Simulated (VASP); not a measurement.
# CdTe: molecular dynamics at constant pressure

CdTe, F-43m (no. 216), 8 atoms in the cell. PBEsol, molecular dynamics; PAW potentials Te, Cd (PBE set).

Ensemble: NpT; Target temperature (K): 300; Target pressure (GPa): 2; Held by ICONST: angles.

## Input

INCAR:
```
SYSTEM = CdTe
  ALGO = Normal
  EDIFF = 1E-5
  ENCUT = 360
  GGA = PS
  IBRION = 0
  ISIF = 3
  ISMEAR = 0
  ISYM = 0
  KPAR = 4
  LANGEVIN_GAMMA = 10 10
  LANGEVIN_GAMMA_L = 10
  LASPH = .TRUE.
  LCHARG = .FALSE.
  LREAL = Auto
  LWAVE = .FALSE.
  MDALGO = 3
  NCORE = 2
  NELM = 60
  NELMIN = 4
  NSW = 100
  PMASS = 50
  POTIM = 4.0
  PREC = Normal
  PSTRESS = 20
  RANDOM_SEED = 965607 0 0
  SIGMA = 0.05
  TEBEG = 300
  TEEND = 300
```

KPOINTS:
```
k-points
0
Monkhorst-Pack
  2 2 2
```

ICONST:
```
LA 1 2 0
LA 1 3 0
LA 2 3 0
```

POSCAR:
```
CdTe
1.0
    6.4100000000      0.0000000000      0.0000000000
    0.0000000000      6.4100000000      0.0000000000
    0.0000000000      0.0000000000      6.4100000000
Te Cd
4 4
Direct
    0.2500000000      0.2500000000      0.2500000000
    0.2500000000      0.7500000000      0.7500000000
    0.7500000000      0.2500000000      0.7500000000
    0.7500000000      0.7500000000      0.2500000000
    0.0000000000      0.0000000000      0.0000000000
    0.0000000000      0.5000000000      0.5000000000
    0.5000000000      0.0000000000      0.5000000000
    0.5000000000      0.5000000000      0.0000000000
```

Commands:
```
cat potpaw_PBE.64/Te/POTCAR potpaw_PBE.64/Cd/POTCAR > POTCAR
mpirun -np 8 vasp_std > vasp.out
```

## Result

- Mean volume (Å³/atom): 32.988
- Mean temperature of atoms and cell together (K): 282
- Rise of the mean potential energy above the start (meV/atom): 48.8
- Electronic steps per ionic step after the first: 5.6

Course of the run:

| Time (fs) | Temperature (K) | Potential energy less the first (meV/atom) | Volume (Å³/atom) |
|---|---|---|---|
| 4 | 268 | 0.0 | 32.922 |
| 36 | 171 | 17.9 | 32.166 |
| 64 | 203 | 23.6 | 32.351 |
| 96 | 241 | 13.3 | 33.462 |
| 124 | 229 | 15.6 | 34.451 |
| 156 | 257 | 28.1 | 34.245 |
| 188 | 320 | 26.4 | 32.777 |
| 216 | 220 | 50.8 | 31.716 |
| 248 | 275 | 42.3 | 31.906 |
| 280 | 327 | 48.3 | 32.912 |
| 308 | 212 | 56.5 | 33.857 |
| 340 | 266 | 51.9 | 34.330 |
| 368 | 284 | 57.4 | 33.502 |
| 400 | 238 | 79.7 | 32.100 |

REPORT:
```
MDALGO =   3
        LANGEVIN_GAMMA =    10.000   10.000
      LANGEVIN_GAMMA_L =    10.000
               SCALING =       0
                 CNEXP =     9.000   14.000
                 PMASS =    50.00000
   LATTICE_CONSTRAINTS =   T T T (X,Y,Z) = 9 degree(s) of freedom
           EQUI_REGIME =      0
          SHAKEMAXITER =      1000
              SHAKETOL =   0.100000E-04
          SHAKETOLSOFT =   0.100000E-04
              SHAKESCA =    2.00000000
           RANDOM_SEED =            965607                0                0

   original number of atomic DOF:         24
   number of independent constraints:      3
   number of active DOF:                  21

========================================
         MD step No.       1
========================================

  Atomic velocities initialized by STEP_tb

  Lattice velocities initialized by STEP_tb

  RATTLE_vel converged in    3 steps

  >Const_vel
   cv> LA  0.100243E-19
   cv> LA -0.649052E-18
   cv> LA  0.218310E-18

  RATTLE_vel converged in    3 steps

  >Const_vel
   cv> LA  0.226791E-18
   cv> LA  0.651963E-18
   cv> LA  0.144137E-20

  RATTLE_vel converged in    3 steps

  >Const_vel
   cv> LA -0.984676E-19
[... left out ...]
   cv> LA -0.293520E-19
   cv> LA  0.426575E-20

  RATTLE_vel converged in    3 steps

  >Const_vel
   cv> LA -0.265361E-18
   cv> LA  0.825503E-19
   cv> LA  0.316401E-19

  RATTLE_vel converged in    3 steps

  >Const_vel
   cv> LA  0.218807E-18
   cv> LA -0.844555E-19
   cv> LA  0.560874E-19

  RATTLE_pos converged in    8 steps

  >Const_coord
   cc> LA   1.57080   1.57080 -0.930355E-06
   cc> LA   1.57080   1.57080  0.105039E-05
   cc> LA   1.57080   1.57080  0.377704E-05

   p_b>     20.000     28.494      1.046     29.540

   t_b>    300.000    248.659    209.993    238.114

  >Energies
                    E_tot             E_pot             E_kin               EPS                ES
   e_b>   -0.17460681E+02   -0.17799244E+02    0.33856623E+00    0.00000000E+00    0.00000000E+00

           RANDOM_SEED =            965607             6666                0
```

OSZICAR:
```
N       E                     dE             d eps       ncg     rms          rms(c)
DAV:   1     0.390659056985E+03    0.39066E+03   -0.26735E+04   344   0.109E+03
DAV:   2     0.340645991893E+00   -0.39032E+03   -0.38363E+03   372   0.299E+02
DAV:   3    -0.223973794155E+02   -0.22738E+02   -0.22668E+02   400   0.733E+01
DAV:   4    -0.227165460485E+02   -0.31917E+00   -0.31902E+00   400   0.760E+00
DAV:   5    -0.227204890396E+02   -0.39430E-02   -0.39421E-02   405   0.932E-01    0.117E+01
DAV:   6    -0.217198104024E+02    0.10007E+01   -0.24811E+00   388   0.126E+01    0.953E+00
DAV:   7    -0.216477396594E+02    0.72071E-01   -0.86899E-01   356   0.371E+00    0.377E+00
DAV:   8    -0.216423981111E+02    0.53415E-02   -0.73835E-02   365   0.226E+00    0.125E+00
DAV:   9    -0.216425655627E+02   -0.16745E-03   -0.74389E-03   359   0.705E-01    0.403E-01
DAV:  10    -0.216423628513E+02    0.20271E-03   -0.14458E-03   356   0.262E-01    0.150E-01
DAV:  11    -0.216424575014E+02   -0.94650E-04   -0.87258E-04   356   0.189E-01    0.590E-02
DAV:  12    -0.216424420536E+02    0.15448E-04   -0.13134E-04   365   0.934E-02    0.402E-02
[... left out ...]
     99 T=   249. E= -.17444389E+02 F= -.17799016E+02 E0= -.17799016E+02  EK= 0.35463E+00 SP= 0.00E+00 SK= 0.00E+00
[... last step whole ...]
       N       E                     dE             d eps       ncg     rms          rms(c)
DAV:   1    -0.210084945122E+02    0.89023E-02   -0.26896E-01   353   0.270E+00    0.563E-01
DAV:   2    -0.210054464134E+02    0.30481E-02   -0.17174E-02   376   0.101E+00    0.162E-01
DAV:   3    -0.210050132690E+02    0.43314E-03   -0.11893E-03   384   0.209E-01    0.130E-01
DAV:   4    -0.210048934608E+02    0.11981E-03   -0.18749E-04   368   0.839E-02    0.302E-02
DAV:   5    -0.210048877664E+02    0.56944E-05   -0.37738E-05   336   0.477E-02
    100 T=   238. E= -.17460678E+02 F= -.17799244E+02 E0= -.17799244E+02  EK= 0.33857E+00 SP= 0.00E+00 SK= 0.00E+00
```

Limits: 400 fs of 8 atoms are too short for converged averages.

VASP 6.6.1 took 101 s on 8 cores (Intel Xeon 6975P-C (Granite Rapids)), a shared host.
